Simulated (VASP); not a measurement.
# NbN: cell size against the level of theory

How close do the usual functionals, with and without dispersion, come to the cell of NbN? The levels: PBE, LDA and PBE + D3(BJ). The start is a cell from a database of measured crystal structures.

Calculated with VASP 6.6.1; PBE; plane waves and PAW (Nb_sv, N), in the first sound run; inputs show where later runs differ.

Most raw output is cut from this account.

### 1. The structure

Before any relaxation, the start is as follows. Symmetry: Fm-3m, No. 225, cubic system. The conventional cell has a = 4.389 Å, b = 4.389 Å, c = 4.389 Å, α = 90.00°, β = 90.00°, γ = 90.00°. Nearest to Nb lie 6 N at 2.19 Å. N has 6 Nb at 2.19 Å nearest. Farther neighbours and most contacts between anions are not listed.

As a file:

```cif
data_structure
_symmetry_space_group_name_H-M 'Fm-3m'
_symmetry_Int_Tables_number 225
_cell_length_a 4.3890
_cell_length_b 4.3890
_cell_length_c 4.3890
_cell_angle_alpha 90.000
_cell_angle_beta 90.000
_cell_angle_gamma 90.000
_cell_volume 84.55
loop_
_atom_site_label
_atom_site_type_symbol
_atom_site_symmetry_multiplicity
_atom_site_Wyckoff_symbol
_atom_site_fract_x
_atom_site_fract_y
_atom_site_fract_z
_atom_site_occupancy
Nb1 Nb 4 b 0.50000 0.00000 0.00000 1
N1 N 4 a 0.00000 0.00000 0.00000 1
```

### 2. Relaxation with PBE

Properties are meant for the cell that this level of theory prefers, so cell and atoms are relaxed first (ISIF = 3) until forces and stress are small; EDIFFG sets the threshold. PBE, the usual starting point, adds the gradient of the density.

The input, INCAR:

```
SYSTEM = NbN
PREC = Accurate
ENCUT = 560
EDIFF = 1E-06
NELM = 100
ISMEAR = -1
SIGMA = 0.05
LREAL = .FALSE.
ALGO = Normal
GGA = PE
NBANDS = 15
LASPH = .TRUE.
LORBIT = 11
LWAVE = .FALSE.
LCHARG = .FALSE.
KPAR = 2
IBRION = 2
NSW = 60
ISIF = 3
EDIFFG = -0.01
```

The input, POSCAR:

```
NbN
1.0
    0.0000000000      2.1945000000      2.1945000000
    2.1945000000      0.0000000000      2.1945000000
    2.1945000000      2.1945000000      0.0000000000
Nb N
1 1
Direct
    0.5000000000      0.5000000000      0.5000000000
    0.0000000000      0.0000000000      0.0000000000
```

The input, KPOINTS:

```
Automatic mesh
0
Gamma
10 10 10
0 0 0
```

The projector-augmented-wave data sets are Nb_sv and N (PBE family, release 64).

Command:

```
mpirun -np 2 vasp_std
```

It took 9.6 s on 2 MPI ranks of Intel Xeon 6975P-C (Granite Rapids), shared host; peak memory 0.28 GiB.

The run keeps the 48 symmetry operations of its start, so it cannot find a distortion of lower symmetry.

Step by step:

```csv
step,energy less that of the first step (eV),largest force (eV/Å),pressure (GPa),volume (Å³)
1,0.0000,0.0000,6.50,21.14
2,0.0254,0.0000,-11.56,22.48
3,-0.0086,0.0000,-0.08,21.57
```

```csv
"conventional cell, symmetrised",before,after,change
a (Å),4.389,4.419,+0.7 %
b (Å),4.389,4.419,+0.7 %
c (Å),4.389,4.419,+0.7 %
volume (Å³/atom),10.57,10.79,+2.1 %
```

Final coordinates:

```xyz
2
Lattice="0.0000 2.2095 2.2095 2.2095 0.0000 2.2095 2.2095 2.2095 0.0000" Properties=species:S:1:pos:R:3 pbc="T T T"
Nb    2.2095    2.2095    2.2095
N     0.0000    0.0000    0.0000
```

This step gave:

* electrons: 18
* bands: 15
* irreducible k-points: 47
* symmetry operations: 48
* free energy (TOTEN): -20.54 eV
* energy at zero smearing: -20.54 eV
* Fermi energy: 13.74 eV
* pressure: -0.08048 GPa
* metallic: yes
* SCF cycles over all ionic steps: 34

It ends with forces that vanish by symmetry and a pressure of -0.08 GPa. The volume lies +2.1 % from that of the database's start. The conventional cell has a = 4.419 Å.

### 3. Relaxation with LDA

This step: LDA; plane waves and PAW (Nb_sv, N) (VASP 6.6.1).

LDA, the lowest rung, knows the local density alone.

INCAR: that of step 2 with these lines changed.

```diff
@@ -9,3 +9,3 @@
 ALGO = Normal
-GGA = PE
+GGA = CA
 NBANDS = 15
```

POSCAR is that of step 2.

KPOINTS is that of step 2.

Command:

```
mpirun -np 2 vasp_std
```

The job ended after 7.8 s (2 MPI ranks; peak memory 0.26 GiB; 14 s of CPU time).

The PAW data sets were made with PBE, though LDA sets exist; this is a small mismatch.

The steps of the relaxation:

```csv
step,energy less that of the first step (eV),largest force (eV/Å),pressure (GPa),volume (Å³)
1,0.0000,0.0000,-7.36,21.14
2,0.0457,0.0000,19.08,19.69
3,-0.0107,0.0000,-0.12,20.68
```

```csv
"conventional cell, symmetrised",before,after,change
a (Å),4.389,4.357,-0.7 %
b (Å),4.389,4.357,-0.7 %
c (Å),4.389,4.357,-0.7 %
volume (Å³/atom),10.57,10.34,-2.1 %
```

Final coordinates:

```
Nb N
1.0
     0.00000    2.17875    2.17875
     2.17875    0.00000    2.17875
     2.17875    2.17875    0.00000
Nb N
1 1
Cartesian
  2.1787 2.1787 2.1787
  0.0000 0.0000 0.0000
```

This step gave:

* free energy (TOTEN): -22.90 eV
* energy at zero smearing: -22.90 eV
* Fermi energy: 14.13 eV
* pressure: -0.1211 GPa
* SCF cycles over all ionic steps: 31

It ends at 10.34 Å³/atom, -2.1 % from the start, with -0.12 GPa left. The conventional cell has a = 4.357 Å.

### 4. Relaxation with PBE + D3(BJ)

This step: PBE with D3(BJ); plane waves and PAW (Nb_sv, N) (VASP 6.6.1).

A dispersion term adds the long-range attraction that semilocal functionals lack. D3 with Becke-Johnson damping keeps a finite attraction at short range.

INCAR: that of step 3 with these lines changed.

```diff
@@ -9,3 +9,4 @@
 ALGO = Normal
-GGA = CA
+GGA = PE
+IVDW = 12
 NBANDS = 15
```

POSCAR is that of step 3.

KPOINTS is that of step 3.

Command:

```
mpirun -np 2 vasp_std
```

It took 9.6 s on 2 MPI ranks; peak memory 0.29 GiB.

Relaxation path:

```csv
step,energy less that of the first step (eV),largest force (eV/Å),pressure (GPa),volume (Å³)
1,0.0000,0.0000,-1.56,21.14
2,0.0017,0.0000,3.37,20.82
3,-0.0005,0.0000,0.01,21.03
```

```csv
"conventional cell, symmetrised",before,after,change
a (Å),4.389,4.382,-0.2 %
b (Å),4.389,4.382,-0.2 %
c (Å),4.389,4.382,-0.2 %
volume (Å³/atom),10.57,10.52,-0.5 %
```

The relaxed structure:

```xyz
2
Lattice="0.0000 2.1909 2.1909 2.1909 0.0000 2.1909 2.1909 2.1909 0.0000" Properties=species:S:1:pos:R:3 pbc="T T T"
Nb    2.1909    2.1909    2.1909
N     0.0000    0.0000    0.0000
```

It ends at 10.52 Å³/atom, -0.5 % from the start, with 0.01 GPa left. The conventional cell has a = 4.382 Å. Against plain PBE, the dispersion term moves a by -0.8 %.

### 5. The cells as a table

This step: relaxed cells at several levels; plane waves and PAW (VASP 6.6.1).

This step runs nothing: it gathers the runs above.

Lengths are those of the conventional cell; cost is the wall time of each run, as given at its step, times its ranks, without the set-up around it. Results by level, by row:

```csv
level,volume (Å³/atom),change from the start (%),a (Å),cost (core minutes)
PBE,10.79,2.1,4.419,0.32
LDA,10.34,-2.1,4.357,0.26
PBE + D3(BJ),10.52,-0.5,4.382,0.32
```

### 6. Outcome

```
volume, PBE          : 10.79 Å³/atom
volume, LDA          : 10.34 Å³/atom
volume, PBE + D3(BJ) : 10.52 Å³/atom
```

What this shows: For NbN the levels give volumes between 10.34 Å³/atom (LDA) and 10.79 Å³/atom (PBE), a spread of 4.3 %, while the cost of the finished runs spans a factor of 1.2. Against the volume of the start, a cell from experiment, PBE + D3(BJ) comes nearest (-0.5 %) and LDA lies farthest (-2.1 %); thermal expansion is in that cell alone. Within 2 % of it: PBE + D3(BJ). The costs hold the number of ionic steps as well as the price of the functional. Adding D3(BJ) to PBE changes the volume by -2.5 % (a by -0.8 %). Within 0.02 Å all end in space group Fm-3m; the runs can't lower the symmetry of the start. Each is a single relaxation on the plane waves of the start cell, so larger changes of volume carry a basis-set error that was not tested here. Zero-point and thermal expansion are not included.

[Lines on the potential files, build, host, timing and source positions are cut from VASP's logs without a mark.]

[Logs are printed without paths, hosts, clocks, repeated set-up lines and the standing remarks that a program may print on its own settings, such as how far it seeks lower states.]

[Hosts, paths, dates, database ids (printed as entryN), source tags and the programs' standing remarks are cut or masked in the printed files.]

[A measured line is paired with the nearest computed mode of its activity, which favours agreement.]

[In band tables of VASP the shares of atoms and orbitals are scaled to a sum of 1 inside the atoms' spheres.]
